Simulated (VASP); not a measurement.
# A vacancy on the Mg site in Mg (Magnesium)

How easily does a vacancy on the Mg site form in Mg (Magnesium)? The host is relaxed first, then a supercell is run with and without the defect. The start is a cell from a database of measured crystal structures.

Method: PBE; plane waves and PAW (Mg), in VASP 6.6.1.

Most raw output is cut from this account.

### Step 1. The host crystal

It takes space group P6_3/mmc (No. 194, hexagonal). Conventional cell: a = 3.209 Å, b = 3.209 Å, c = 5.210 Å, α = 90.00°, β = 90.00°, γ = 120.00°. Nearest to Mg lie 12 Mg at 3.20 to 3.21 Å.

As a file:

```xyz
2
Lattice="3.2093 0.0000 0.0000 -1.6046 2.7793 0.0000 0.0000 0.0000 5.2103" Properties=species:S:1:pos:R:3 pbc="T T T"
Mg    1.6047    0.9264    3.9077
Mg    0.0000    1.8529    1.3026
```

### Step 2. Relaxing the host crystal

First cell and atoms are relaxed at a raised cutoff, so that later runs start from this functional's own cell.

INCAR

```
SYSTEM = Mg
PREC = Accurate
ENCUT = 350
EDIFF = 1E-06
NELM = 120
ISMEAR = 1
SIGMA = 0.15
LREAL = .FALSE.
ALGO = Normal
GGA = PE
NBANDS = 8
LORBIT = 11
LWAVE = .FALSE.
LCHARG = .FALSE.
KPAR = 4
LASPH = .TRUE.
IBRION = 2
NSW = 40
ISIF = 3
EDIFFG = -0.02
POTIM = 0.4
```

POSCAR

```
Mg
1.0
    3.2093000000      0.0000000000      0.0000000000
   -1.6046500000      2.7793353284      0.0000000000
    0.0000000000      0.0000000000      5.2103000000
Mg
2
Direct
    0.6666666667      0.3333333333      0.7500000000
    0.3333333333      0.6666666667      0.2500000000
```

KPOINTS

```
Automatic mesh
0
Gamma
12 12 7
0 0 0
```

PAW data sets: Mg (PBE family, release 64).

The run is started by

```bash
> mpirun -np 4 vasp_std
```

It took 7.6 s on 4 MPI ranks of Intel Xeon 6975P-C (Granite Rapids), shared host; peak memory 0.51 GiB; 28 s of CPU time.

The run keeps the 24 symmetry operations of its start, so it cannot find a distortion of lower symmetry.

The steps of the relaxation:

| step | energy less that of the first step (eV) | largest force (eV/Å) | pressure (GPa) | volume (Å³) |
| --- | --- | --- | --- | --- |
| 1 | 0.0000 | 0.0000 | -0.62 | 46.47 |
| 2 | -0.0020 | 0.0000 | -0.26 | 45.99 |
| 3 | -0.0027 | 0.0000 | 0.10 | 45.55 |
| 4 | -0.0027 | 0.0000 | 0.12 | 45.53 |
| 5 | -0.0029 | 0.0000 | 0.07 | 45.59 |
| 6 | -0.0030 | 0.0000 | 0.01 | 45.68 |

| conventional cell, symmetrised | before | after | change |
| --- | --- | --- | --- |
| a (Å) | 3.209 | 3.209 | -0.0 % |
| b (Å) | 3.209 | 3.209 | -0.0 % |
| c (Å) | 5.210 | 5.123 | -1.7 % |
| volume (Å³/atom) | 23.24 | 22.84 | -1.7 % |

The relaxed structure:

```xyz
2
Lattice="3.2088 0.0000 0.0000 -1.6044 2.7789 0.0000 0.0000 0.0000 5.1227" Properties=species:S:1:pos:R:3 pbc="T T T"
Mg    1.6044    0.9263    3.8420
Mg    0.0000    1.8526    1.2807
```

Numbers from this step:

```
electronic cycles       : 26
electrons               : 4
free energy (TOTEN)     : -3.014 eV
energy at zero smearing : -3.014 eV
Fermi energy            : 2.585 eV
metallic                : yes
```

The run ended after 6 ionic steps, 0.003 eV below its first step, once forces and stress met EDIFFG = -0.02.

### Step 3. The perfect supercell

System of this step: Mg (Magnesium). Symmetry: P6_3/mmc, No. 194, hexagonal system. The conventional cell has a = 3.209 Å, b = 3.209 Å, c = 5.123 Å, α = 90.00°, β = 90.00°, γ = 120.00°. Nearest to Mg lie 12 Mg at 3.16 to 3.21 Å.

The same cell, mesh and cutoff without the defect give the energy to subtract and, in a gapped host, the band edges to count from, so that most errors cancel.

INCAR

```
SYSTEM = Mg
PREC = Normal
ENCUT = 300
EDIFF = 1E-05
NELM = 120
ISMEAR = 1
SIGMA = 0.2
LREAL = Auto
ALGO = Fast
GGA = PE
NBANDS = 64
LORBIT = 11
LWAVE = .FALSE.
LCHARG = .FALSE.
KPAR = 4
LASPH = .TRUE.
```

POSCAR

```
Mg
1.0
    9.6262608162      0.0000000000      0.0000000000
   -4.8131304081      8.3365864104      0.0000000000
    0.0000000000      0.0000000000     10.2454401418
Mg
36
Direct
    0.2222222222      0.1111111111      0.3750000000
    0.2222222222      0.1111111111      0.8750000000
    0.2222222222      0.4444444444      0.3750000000
    0.2222222222      0.4444444444      0.8750000000
    0.2222222222      0.7777777778      0.3750000000
    0.2222222222      0.7777777778      0.8750000000
    0.5555555556      0.1111111111      0.3750000000
    0.5555555556      0.1111111111      0.8750000000
    0.5555555556      0.4444444444      0.3750000000
    0.5555555556      0.4444444444      0.8750000000
    0.5555555556      0.7777777778      0.3750000000
    0.5555555556      0.7777777778      0.8750000000
    0.8888888889      0.1111111111      0.3750000000
    0.8888888889      0.1111111111      0.8750000000
    0.8888888889      0.4444444444      0.3750000000
    0.8888888889      0.4444444444      0.8750000000
    0.8888888889      0.7777777778      0.3750000000
    0.8888888889      0.7777777778      0.8750000000
    0.1111111111      0.2222222222      0.1250000000
    0.1111111111      0.2222222222      0.6250000000
    0.1111111111      0.5555555556      0.1250000000
    0.1111111111      0.5555555556      0.6250000000
    0.1111111111      0.8888888889      0.1250000000
    0.1111111111      0.8888888889      0.6250000000
    0.4444444444      0.2222222222      0.1250000000
    0.4444444444      0.2222222222      0.6250000000
    0.4444444444      0.5555555556      0.1250000000
    0.4444444444      0.5555555556      0.6250000000
    0.4444444444      0.8888888889      0.1250000000
    0.4444444444      0.8888888889      0.6250000000
    0.7777777778      0.2222222222      0.1250000000
    0.7777777778      0.2222222222      0.6250000000
    0.7777777778      0.5555555556      0.1250000000
    0.7777777778      0.5555555556      0.6250000000
    0.7777777778      0.8888888889      0.1250000000
    0.7777777778      0.8888888889      0.6250000000
```

KPOINTS

```
Automatic mesh
0
Gamma
4 4 4
0 0 0
```

The run is started by

```bash
> mpirun -np 4 vasp_std
```

Elapsed: 28 s, on 4 MPI ranks; peak memory 1.5 GiB.

Numbers from this step:

| Quantity | Value |
| --- | --- |
| electronic cycles | 10 |
| electrons | 72 |
| free energy (TOTEN) | -54.1985 eV |
| energy at zero smearing | -54.1975 eV |
| Fermi energy | 2.593 eV |

The host is treated as a metal, as its relaxation found a gap under 0.3 eV or none, and only the neutral defect is run.

### Step 4. The defect cell

System of this step: Mg (Magnesium). The cell holds 35 atoms: 35 Mg. Cell: a = 9.626 Å, b = 9.626 Å, c = 10.245 Å, α = 90.0°, β = 90.0°, γ = 120.0°. It derives from Mg (Magnesium). Nearest the centre at fractional (0.222, 0.111, 0.375): Mg24 at 3.16 Å, Mg25 at 3.16 Å, Mg18 at 3.16 Å, Mg19 at 3.16 Å, Mg22 at 3.16 Å, Mg23 at 3.16 Å, Mg2 at 3.21 Å, Mg4 at 3.21 Å.

The host is treated as a metal, since its gap is under 0.3 eV or closed. The run keeps 12 symmetry operations, which cuts the number of k-points but bars distortions that break them. The atoms relax at the host's fixed cell.

INCAR

```
SYSTEM = Mg
PREC = Normal
ENCUT = 300
EDIFF = 1E-05
NELM = 120
ISMEAR = 1
SIGMA = 0.2
LREAL = Auto
ALGO = Fast
GGA = PE
NBANDS = 60
LORBIT = 11
LWAVE = .FALSE.
LCHARG = .TRUE.
KPAR = 4
LASPH = .TRUE.
IBRION = 2
NSW = 50
ISIF = 2
EDIFFG = -0.03
POTIM = 0.4
MAXMIX = 40
ISYM = 2
```

POSCAR

```
Mg
1.0
    9.6262608162      0.0000000000      0.0000000000
   -4.8131304081      8.3365864104      0.0000000000
    0.0000000000      0.0000000000     10.2454401418
Mg
35
Direct
    0.2222222200      0.1111111100      0.8750000000
    0.2222222200      0.4444444400      0.3750000000
    0.2222222200      0.4444444400      0.8750000000
    0.2222222200      0.7777777800      0.3750000000
    0.2222222200      0.7777777800      0.8750000000
    0.5555555600      0.1111111100      0.3750000000
    0.5555555600      0.1111111100      0.8750000000
    0.5555555600      0.4444444400      0.3750000000
    0.5555555600      0.4444444400      0.8750000000
    0.5555555600      0.7777777800      0.3750000000
    0.5555555600      0.7777777800      0.8750000000
    0.8888888900      0.1111111100      0.3750000000
    0.8888888900      0.1111111100      0.8750000000
    0.8888888900      0.4444444400      0.3750000000
    0.8888888900      0.4444444400      0.8750000000
    0.8888888900      0.7777777800      0.3750000000
    0.8888888900      0.7777777800      0.8750000000
    0.1111111100      0.2222222200      0.1250000000
    0.1111111100      0.2222222200      0.6250000000
    0.1111111100      0.5555555600      0.1250000000
    0.1111111100      0.5555555600      0.6250000000
    0.1111111100      0.8888888900      0.1250000000
    0.1111111100      0.8888888900      0.6250000000
    0.4444444400      0.2222222200      0.1250000000
    0.4444444400      0.2222222200      0.6250000000
    0.4444444400      0.5555555600      0.1250000000
    0.4444444400      0.5555555600      0.6250000000
    0.4444444400      0.8888888900      0.1250000000
    0.4444444400      0.8888888900      0.6250000000
    0.7777777800      0.2222222200      0.1250000000
    0.7777777800      0.2222222200      0.6250000000
    0.7777777800      0.5555555600      0.1250000000
    0.7777777800      0.5555555600      0.6250000000
    0.7777777800      0.8888888900      0.1250000000
    0.7777777800      0.8888888900      0.6250000000
```

KPOINTS is that of step 3.

The run is started by

```bash
> mpirun -np 4 vasp_std
```

Run time: 73 s. Hardware: 4 MPI ranks; peak memory 1.6 GiB; 4.8 min of CPU time.

The run keeps the 12 symmetry operations of its start, so it cannot find a distortion of lower symmetry.

Step by step:

| step | energy less that of the first step (eV) | largest force (eV/Å) |
| --- | --- | --- |
| 1 | 0.0000 | 0.0918 |
| 2 | -0.0028 | 0.0814 |
| 3 | -0.0089 | 0.0509 |
| 4 | -0.0110 | 0.0338 |
| 5 | -0.0118 | 0.0226 |

The atoms that moved most (Å):

| atom | dx | dy | dz | length |
| --- | --- | --- | --- | --- |
| Mg24 | -0.018 | -0.010 | 0.019 | 0.028 |
| Mg25 | -0.018 | -0.010 | -0.019 | 0.028 |
| Mg22 | 0.000 | 0.020 | 0.019 | 0.028 |
| Mg23 | 0.000 | 0.020 | -0.019 | 0.028 |
| Mg18 | 0.018 | -0.010 | 0.019 | 0.028 |
| Mg19 | 0.018 | -0.010 | -0.019 | 0.028 |
| Mg6 | -0.017 | -0.002 | 0.000 | 0.018 |
| Mg12 | 0.017 | -0.002 | 0.000 | 0.018 |

The relaxed structure:

```
Mg
1.0
     9.62626    0.00000    0.00000
    -4.81313    8.33659    0.00000
     0.00000    0.00000   10.24544
Mg
35
Direct
  0.22222 0.11111 0.87500
  0.22246 0.44275 0.37500
  0.22196 0.44500 0.87500
  0.22246 0.77971 0.37500
  0.22196 0.77696 0.87500
  0.55362 0.11087 0.37500
  0.55637 0.11138 0.87500
  0.55362 0.44275 0.37500
  0.55637 0.44500 0.87500
  0.55556 0.77778 0.37500
  0.55556 0.77778 0.87500
  0.89059 0.11087 0.37500
  0.88834 0.11138 0.87500
  0.88889 0.44444 0.37500
  0.88889 0.44444 0.87500
  0.89059 0.77971 0.37500
  0.88834 0.77696 0.87500
  0.11233 0.22101 0.12686
  0.11233 0.22101 0.62314
  0.11128 0.55564 0.12449
  0.11128 0.55564 0.62551
  0.11233 0.89132 0.12686
  0.11233 0.89132 0.62314
  0.44201 0.22101 0.12686
  0.44201 0.22101 0.62314
  0.44411 0.55488 0.12508
  0.44411 0.55488 0.62492
  0.44411 0.88923 0.12508
  0.44411 0.88923 0.62492
  0.77769 0.22205 0.12449
  0.77769 0.22205 0.62551
  0.77769 0.55564 0.12449
  0.77769 0.55564 0.62551
  0.77845 0.88923 0.12508
  0.77845 0.88923 0.62492
```

This step gave:

```yaml
electronic_cycles: 27
electrons: 70
free_energy_toten: -51.8077 eV
energy_at_zero_smearing: -51.7959 eV
fermi_energy: 2.460 eV
```

Valence density in the ab plane at fractional z = 0.375, through the centre, with atoms of Mg within 0.45 Å of it. It is the smooth field of the valence electrons, not physical close to the nuclei.

Ten even steps from '0' (0.01 e/Å³) to '9' (0.11 e/Å³), each cell a mean:
```
432222234679999887788999875
544344456799999887899999876
666666556899999767899999755
788875335899986335899996334
899852125899862125899862125
999731136888631136888731136
888643467777643367777643468
788776777778766787778767788
788999887788999887788999887
889999887899999887889999887
899998767899999767899998767
899986435899986435899986435
899862125899862125899852125
888731136888631136888631136
788642356666532468877633467
788765555455556788778766777
889876433335678988788999887
898754211234689988889999888
887532100124688867899998767
775310000124676435899986435
653100000124642125899862124
532000000135531136888731125
421000001246533467777643355
321100112467777787778777775
```
Columns run along a (9.6 Å), rows up along b (9.6 Å). Atoms in or near the plane, at fractional coordinates: Mg at (0.22, 0.44), Mg at (0.22, 0.78), Mg at (0.55, 0.11), Mg at (0.55, 0.44), Mg at (0.56, 0.78), Mg at (0.89, 0.11), Mg at (0.89, 0.44), Mg at (0.89, 0.78).

The run ended after 5 ionic steps, 0.012 eV below its first step, once the forces on the free atoms met EDIFFG = -0.03.

The 12 first neighbours (Mg) lie 3.18 Å from the site on average (3.16 to 3.21) in the perfect crystal and 3.16 Å on average after the relaxation (-0.7 %).

### Step 5. Putting the energies together

This step: point defect, PBE; plane waves and PAW (VASP 6.6.1).

No new run; the numbers come from the runs before.

This step gave:

| Quantity | Value |
| --- | --- |
| formation energy of the neutral defect | 0.8961 eV |

Formation energy:

| formation energy (eV) | largest move (Å) |
| --- | --- |
| 0.8961 | 0.02781 |

E_f is E(defect cell) less E(perfect cell), corrected for the atoms exchanged with their references.

References, in eV an atom: Mg -1.505 (the host). They were run at the supercell's cutoff and functional, without U, and count both elements from their own phases.

### Step 6. Defect, bad settings

This step: PBE; plane waves and PAW (Mg) (VASP 6.6.1).

As a lesson, the run is repeated with a fault in its input.

INCAR

```
SYSTEM = Mg
PREC = Normal
ENCUT = 300
EDIFF = 1E-05
NELM = 90
ISMEAR = 1
SIGMA = 0.2
LREAL = Auto
ALGO = Damped
GGA = PE
NBANDS = 60
LORBIT = 11
LWAVE = .FALSE.
LCHARG = .FALSE.
KPAR = 4
LASPH = .TRUE.
ISYM = 0
TIME = 8
```

POSCAR

```
Mg
1.0
    9.6262608162      0.0000000000      0.0000000000
   -4.8131304081      8.3365864104      0.0000000000
    0.0000000000      0.0000000000     10.2454401418
Mg
35
Direct
    0.2222222200      0.1111111100      0.8750000000
    0.2224622522      0.4427474686      0.3750000000
    0.2219558196      0.4449964369      0.8750000000
    0.2224622522      0.7797147836      0.3750000000
    0.2219558196      0.7769593826      0.8750000000
    0.5536185564      0.1108710778      0.3750000000
    0.5563739574      0.1113775104      0.8750000000
    0.5536185564      0.4427474686      0.3750000000
    0.5563739574      0.4449964369      0.8750000000
    0.5555555600      0.7777777800      0.3750000000
    0.5555555600      0.7777777800      0.8750000000
    0.8905858614      0.1108710778      0.3750000000
    0.8883368931      0.1113775104      0.8750000000
    0.8888888900      0.4444444400      0.3750000000
    0.8888888900      0.4444444400      0.8750000000
    0.8905858614      0.7797147836      0.3750000000
    0.8883368931      0.7769593826      0.8750000000
    0.1123275235      0.2210058065      0.1268571859
    0.1123275235      0.2210058065      0.6231428141
    0.1112828226      0.5556414163      0.1244941913
    0.1112828226      0.5556414163      0.6255058087
    0.1123275235      0.8913217170      0.1268571859
    0.1123275235      0.8913217170      0.6231428141
    0.4420116130      0.2210058065      0.1268571859
    0.4420116130      0.2210058065      0.6231428141
    0.4441071445      0.5548809690      0.1250790485
    0.4441071445      0.5548809690      0.6249209515
    0.4441071445      0.8892261855      0.1250790485
    0.4441071445      0.8892261855      0.6249209515
    0.7776919237      0.2220505074      0.1244941913
    0.7776919237      0.2220505074      0.6255058087
    0.7776919237      0.5556414163      0.1244941913
    0.7776919237      0.5556414163      0.6255058087
    0.7784523710      0.8892261855      0.1250790485
    0.7784523710      0.8892261855      0.6249209515
```

KPOINTS

```
Automatic mesh
0
Monkhorst-Pack
4 4 4
0 0 0
```

The run is started by

```bash
> mpirun -np 4 vasp_std
```

The job ended after 5.4 min (4 MPI ranks; peak memory 12 GiB).

The run had not converged when it was stopped at its time limit; over its last ten cycles the energy swings between 2469 and 12897 eV. The fault in the input: damping step far too long.

### Step 7. Summary of results

```
formation energy at charge 0 : 0.896 eV
```

In words: A vacancy on the Mg site costs 0.90 eV, with every exchanged atom at the energy of its element. The 12 first neighbours (Mg) lie 3.18 Å from the site on average (3.16 to 3.21) in the perfect crystal and 3.16 Å on average after the relaxation (-0.7 %). With metallic smearing the value can move by tenths of an eV with the k mesh. The supercell of 36 atoms is small, so interactions between images remain.

[Lines on the potential files, build, host, timing and source positions are cut from VASP's logs without a mark.]

[Logs are printed without paths, hosts, clocks, repeated set-up lines and the standing remarks that a program may print on its own settings, such as how far it seeks lower states.]

[Hosts, paths, dates, database ids (printed as entryN), source tags and the programs' standing remarks are cut or masked in the printed files.]

[Runs that stopped without an error message from VASP are left out.]

[In band tables of VASP the shares of atoms and orbitals are scaled to a sum of 1 inside the atoms' spheres.]
